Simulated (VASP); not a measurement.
# V4F in VASP: single point with PBEsol

Aim: the single point of V4F with PBEsol.

All numbers are computed with VASP 6.6.1; they aren't measurements. Logs are shortened: lines on timing, memory, paths and dates and some standing lists are left out, and cuts for length are marked.

**1. The cell of the first run**

The cell holds a slab with vacuum, 5 atoms: a = 2.562 Å, b = 2.562 Å, c = 25.277 Å, α = 90.00°, β = 90.00°, γ = 109.47°.

**2. Single point, PBEsol**

Contents of INCAR:

```
ALGO = Normal ; DIPOL = 0.5 0.5 0.495
EDIFF = 1E-6 ; ENCUT = 520
GGA = PS ; IDIPOL = 3
ISIF = 2 ; ISMEAR = 0
LASPH = T ; LCHARG = F
LDIPOL = T ; LREAL = F
LWAVE = F ; NBANDS = 38
NELM = 100 ; PREC = Accurate
SIGMA = 0.1
```

Contents of KPOINTS:

```
k-points
0
Gamma
  12 12 1
```

Contents of POSCAR:

```
V4F
1.0
    2.5624431093      0.0000000000      0.0000000000
   -0.8541477031      2.4158945320      0.0000000000
    0.0000000000      0.0000000000     25.2766781127
V F
4 1
Direct
    0.5000000000      0.5000000000      0.3362783655
    0.0000000000      0.0000000000      0.4190513481
    0.4986217632      0.5013782368      0.4999272007
    0.0038580369     -0.0038580369      0.5830833569
    0.3617720283      0.6382279717      0.6343090932
```

Potentials or basis: VASP PAW PBE potentials, release 64 (V_sv, F).

The run is started by

```sh
$ cat potpaw_PBE.64/V_sv/POTCAR potpaw_PBE.64/F/POTCAR > POTCAR
$ mpirun -np 1 vasp_std > vasp.out
```

OUTCAR:

```text
EDIFF = 1E-6
   ENCUT = 520
   GGA = PS
   ISIF = 2
   ISMEAR = 0
   LASPH = T
   LREAL = F
   NELM = 100
   PREC = Accurate

 ion  position               nearest neighbor table
   1  0.500  0.500  0.336-   2 2.56   2 2.56
   2  0.000  0.000  0.419-   3 2.52   3 2.52   1 2.56   1 2.56
   3  0.499  0.501  0.500-   2 2.52   2 2.52   4 2.57   4 2.57
   4  0.004  0.996  0.583-   5 1.98   5 2.05   5 2.05   3 2.57   3 2.57
   5  0.362  0.638  0.634-   4 1.98   4 2.05   4 2.05

  LATTYP: Found a base centered orthorhombic cell.
 ALAT       =     2.9588544379
 B/A-ratio  =     1.4142135624
 C/A-ratio  =     8.5427244372

  Lattice vectors:

 A1 = (   2.5624431093,   0.0000000000,   0.0000000000)
 A2 = (  -0.8541477031,   2.4158945320,   0.0000000000)
 A3 = (   0.0000000000,   0.0000000000,  25.2766781127)

Analysis of symmetry for initial positions (statically):
=====================================================================
 Subroutine PRICEL returns:
 Original cell was already a primitive cell.

 Routine SETGRP: Setting up the symmetry group for a
 base centered orthorhombic supercell.

 Subroutine GETGRP returns: Found  2 space group operations
 (whereof  2 operations were pure point group operations)
 out of a pool of  8 trial point group operations.

The static configuration has the point symmetry C_1h.

Analysis of symmetry for dynamics (positions and initial velocities):
=====================================================================
 Subroutine PRICEL returns:
 Original cell was already a primitive cell.

 Routine SETGRP: Setting up the symmetry group for a
 base centered orthorhombic supercell.

 Subroutine GETGRP returns: Found  2 space group operations
 (whereof  2 operations were pure point group operations)
 out of a pool of  8 trial point group operations.

The dynamic configuration has the point symmetry C_1h.

 Subroutine INISYM returns: Found  2 space group operations
 (whereof  2 operations are pure point group operations),
 and found     1 'primitive' translations

----------------------------------------------------------------------------------------

                                     Primitive cell

  volume of cell :     156.4776

  direct lattice vectors                    reciprocal lattice vectors
     2.562443109  0.000000000  0.000000000     0.390252567  0.137975118  0.000000000
    -0.854147703  2.415894532  0.000000000     0.000000000  0.413925354  0.000000000
     0.000000000  0.000000000 25.276678113     0.000000000  0.000000000  0.039562161

  length of vectors
     2.562443109  2.562443109 25.276678113     0.413925354  0.413925354  0.039562161

  position of ions in fractional coordinates (direct lattice)
     0.500000000  0.500000000  0.336278366
     0.000000000  0.000000000  0.419051348
     0.498621763  0.501378237  0.499927201
     0.003858037  0.996141963  0.583083357
     0.361772028  0.638227972  0.634309093

  ion indices of the primitive-cell ions
   primitive index   ion index
                 1           1
                 2           2
                 3           3
                 4           4
                 5           5

----------------------------------------------------------------------------------------

 KPOINTS: k-points

Automatic generation of k-mesh.
 Grid dimensions read from file:
 generate k-points for:   12   12    1

 Generating k-lattice:

  Cartesian coordinates                     Fractional coordinates (reciprocal lattice)
     0.032521047  0.011497927  0.000000000     0.083333333  0.000000000  0.000000000
     0.000000000  0.034493780  0.000000000     0.000000000  0.083333333  0.000000000
     0.000000000  0.000000000  0.039562161     0.000000000  0.000000000  1.000000000

  Length of vectors
     0.034493780  0.034493780  0.039562161

  Shift w.r.t. Gamma in fractional coordinates (k-lattice)
     0.000000000  0.000000000  0.000000000

 Subroutine IBZKPT returns following result:
 ===========================================

 Found     43 irreducible k-points:

 Following reciprocal coordinates:
            Coordinates               Weight
  0.000000  0.000000  0.000000      1.000000
  0.083333  0.000000  0.000000      4.000000
  0.166667  0.000000  0.000000      4.000000
  0.250000  0.000000  0.000000      4.000000
  0.333333  0.000000  0.000000      4.000000
  0.416667 -0.000000  0.000000      4.000000
[... 16 lines left out ...]
  0.500000  0.166667  0.000000      4.000000
 -0.416667  0.166667  0.000000      4.000000
 [... further k-points ...]
   k-points           NKPTS =     43   k-points in BZ     NKDIM =     43   number of bands    NBANDS=     38
   number of dos      NEDOS =    301   number of ions     NIONS =      5
   total plane-waves  NPLWV =  76800
   dimension x,y,z NGX =    20 NGY =   20 NGZ =  192
   dimension x,y,z NGXF=    40 NGYF=   40 NGZF=  384
   ions per type =               4   1
   NGX,Y,Z   is equivalent  to a cutoff of  12.98, 12.98, 12.63 a.u.
   NGXF,Y,Z  is equivalent  to a cutoff of  25.95, 25.95, 25.26 a.u.
 SYSTEM =  unknown system
   PREC   = accura    normal or accurate (medium, high low for compatibility)
   ISTART =      0    job   : 0-new  1-cont  2-samecut
   ICHARG =      2    charge: 1-file 2-atom 10-const
   ISPIN  =      1    spin polarized calculation?
   LNONCOLLINEAR =      F non collinear calculations
   LSORBIT =      F    spin-orbit coupling
   LASPH  =      T    aspherical Exc in radial PAW
   ENCUT  =  520.0 eV  38.22 Ry    6.18 a.u.   4.76  4.76 47.00*2*pi/ulx,y,z
   NELM   =    100;   NELMIN=  2; NELMDL= -5     # of ELM steps
   EDIFF  = 0.1E-05   stopping-criterion for ELM
   LREAL  =      F    real-space projection
   EDIFFG = 0.1E-04   stopping-criterion for IOM
   NSW    =      0    number of steps for IOM
   IBRION =     -1    ionic relax: 0-MD 1-quasi-New 2-CG
   NFREE  =      0    steps in history (QN), initial steepest desc. (CG)
   ISIF   =      2    stress and relaxation
   ISYM   =      2    0-nonsym 1-usesym 2-fastsym
   POTIM  = 0.5000    time-step for ionic-motion
   TEBEG  =    0.0;   TEEND  =   0.0 temperature during run
   PSTRESS=    0.0 pullay stress
   NELECT =      59.0000    total number of electrons
   NUPDOWN=      -1.0000    fix difference up-down
   EMIN   =  10.00;   EMAX   =-10.00  energy-range for DOS
   EFERMI =   0.00;   METHOD = LEGACY
   ISMEAR =     0;   SIGMA  =   0.10  broadening in eV -4-tet -1-fermi 0-gaus
   EFERMI_NEDOS =   21; number of points for ismear=-14 and -15
   IALGO  =     38    algorithm
   IMIX   =      4    mixing-type and parameters
     AMIX     =   0.40;   BMIX     =  1.00
     AMIX_MAG =   1.60;   BMIX_MAG =  1.00
  volume/ion in A,a.u.               =      31.30       211.19
  Fermi-wavevector in a.u.,A,eV,Ry     =   1.182700  2.234980 19.031563  1.398780
  Thomas-Fermi vector in A             =   2.318949
   LORBIT       =      0    0 simple, 1 ext, 2 COOP (PROOUT), +10 PAW based schemes
   GGA     = PS    functional components
   LHFCALC =     F    Hartree Fock is set to
   AEXX    =    0.0000 exact exchange contribution
   IVDW    =     0    specifies the selected vdW correction
   LEPSILON=     F    determine dielectric tensor
   LRPA    =     F    only Hartree local field effects (RPA)
 non-spin polarized calculation
 Gauss-broadening in eV      SIGMA  =   0.10
  energy-cutoff  :      520.00
  volume of cell :      156.48
 maximum number of plane-waves:      4274
   NGX =  9   NGY =  9   NGZ = 93

 dipolmoment           0.000000      0.000000     -0.013254 electrons x Angstroem

 number of electron      59.0000033 magnetization

 dipolmoment           0.000000      0.000000      0.014767 electrons x Angstroem

 Free energy of the ion-electron system (eV)
  ---------------------------------------------------
  ext. energy  EPLUGINS =         0.00000000
  ---------------------------------------------------
  free energy    TOTEN  =       -43.18252111 eV

  energy without entropy =      -43.15607179  energy(sigma->0) =      -43.16929645

 E-fermi :   0.4358     XC(G=0):  -5.5790

 val. band max:        0.4204795897   @ k =   0.5000   0.0000   0.0000
 cond. band min:       0.4588647577   @ k =  -0.3333   0.1667   0.0000
 fundamental gap:      0.0383851681
 Fermi energy:         0.4357936264

 k-point     1 :       0.0000    0.0000    0.0000
  band No.  band energies     occupation
      1     -63.7062      2.00000
      2     -63.1625      2.00000
      3     -62.9667      2.00000
      4     -62.8326      2.00000
      5     -37.8295      2.00000
      6     -37.3681      2.00000
[... 30 lines left out ...]
     37       2.6815      0.00000
     38       2.7822      0.00000

 k-point     2 :       0.0833    0.0000    0.0000
  band No.  band energies     occupation
      1     -63.6978      2.00000
      2     -63.1538      2.00000
      3     -62.9574      2.00000
      4     -62.8276      2.00000
      5     -37.8164      2.00000
      6     -37.4069      2.00000
[... 30 lines left out ...]
     37       2.6070      0.00000
     38       2.7211      0.00000

 k-point     3 :       0.1667    0.0000    0.0000
  band No.  band energies     occupation
      1     -63.6749      2.00000
      2     -63.1298      2.00000
      3     -62.9315      2.00000
      4     -62.8142      2.00000
      5     -37.7816      2.00000
      6     -37.5213      2.00000
[... 30 lines left out ...]
     37       2.5777      0.00000
     38       2.6786      0.00000

 k-point     4 :       0.2500    0.0000    0.0000
  band No.  band energies     occupation
      1     -63.6435      2.00000
      2     -63.0969      2.00000
      3     -62.8943      2.00000
      4     -62.7974      2.00000
      5     -37.7410      2.00000
      6     -37.6961      2.00000
[... 30 lines left out ...]
     37       2.6451      0.00000
     38       2.7780      0.00000
[... 703 lines left out ...]
      4     -62.7659      2.00000
      5     -38.0045      2.00000
      6     -37.6397      2.00000
[... 30 lines left out ...]
     37       3.1342      0.00000
     38       3.2032      0.00000

 k-point    23 :       0.5000    0.1667    0.0000
  band No.  band energies     occupation
      1     -63.5602      2.00000
      2     -63.0124      2.00000
      3     -62.7945      2.00000
      4     -62.7465      2.00000
      5     -38.0211      2.00000
      6     -37.6400      2.00000
[... 30 lines left out ...]
     37       3.1109      0.00000
     38       3.2526      0.00000

 k-point    24 :      -0.4167    0.1667    0.0000
  band No.  band energies     occupation
      1     -63.5731      2.00000
      2     -63.0266      2.00000
      3     -62.8186      2.00000
      4     -62.7419      2.00000
      5     -37.9456      2.00000
      6     -37.6540      2.00000
[... 30 lines left out ...]
     37       3.0528      0.00000
     38       3.1593      0.00000

 [... further k-points ...]

------------------------ aborting loop because EDIFF is reached ----------------------------------------

 vacuum level on the upper side and lower side of the slab       (xc-potential included)         0.028        -0.360

  FORCE on cell =-STRESS in cart. coord.  units (eV):
  Direction    XX          YY          ZZ          XY          YZ          ZX
  --------------------------------------------------------------------------------------
  -------------------------------------------------------------------------------------
  Total       -0.6825510     -1.4620007     -0.5082500     -1.1023084     -0.0006025      0.0008505
  in kB       -6.9886527    -14.9694543     -5.2039821    -11.2865578     -0.0061695      0.0087088
  external PRESSURE =      -9.0540297 kB  Pullay stress =       0.0000000 kB

 VOLUME and BASIS-vectors are now :
 -----------------------------------------------------------------------------
  energy-cutoff  :      520.00
  volume of cell :      156.48
      direct lattice vectors                 reciprocal lattice vectors
     2.562443109  0.000000000  0.000000000     0.390252567  0.137975118  0.000000000
    -0.854147703  2.415894532  0.000000000     0.000000000  0.413925354  0.000000000
     0.000000000  0.000000000 25.276678113     0.000000000  0.000000000  0.039562161

 POSITION                                       TOTAL-FORCE (eV/Angst)
 -----------------------------------------------------------------------------------
      0.85415      1.20795      8.50000         0.011926     -0.008433      0.289511
      0.00000      0.00000     10.59223        -0.011653      0.008240     -0.306254
      0.84944      1.21128     12.63650        -0.000214      0.000151      0.005709
     -0.84097      2.40657     14.73841        -0.020154      0.014251     -0.069682
      0.38188      1.54189     16.03323         0.020095     -0.014209      0.080715
 -----------------------------------------------------------------------------------
    total drift:                               -0.000121      0.000085      0.000174

  FREE ENERGIE OF THE ION-ELECTRON SYSTEM (eV)
  ---------------------------------------------------
  free  energy   TOTEN  =       -43.1825211138 eV

  energy  without entropy=      -43.1560717864  energy(sigma->0) =      -43.16929645

 vacuum level on the upper side and lower side of the slab         5.722         5.374
```

Wall time 5.5 min (1 thread of Intel Xeon 6975P-C (Granite Rapids), shared host); peak memory 0.37 GiB.

What came out:

- Free energy: -43.1825 eV
- Largest force: 0.307 eV/Å
- Band gap on the k mesh: zero (an odd number of electrons rules out a gap without spin polarisation)

Forces on the atoms (eV/Å):
```
V    0.012 -0.008  0.290
V   -0.012  0.008 -0.306
V    0.000  0.000  0.006
V   -0.020  0.014 -0.070
F    0.020 -0.014  0.081
```

Caveat: the PAW data sets were made with another functional, which shifts forces and pressure a little; the run has no spin polarisation.

The gap in the log of VASP goes by the Fermi energy; the results here count the filled bands.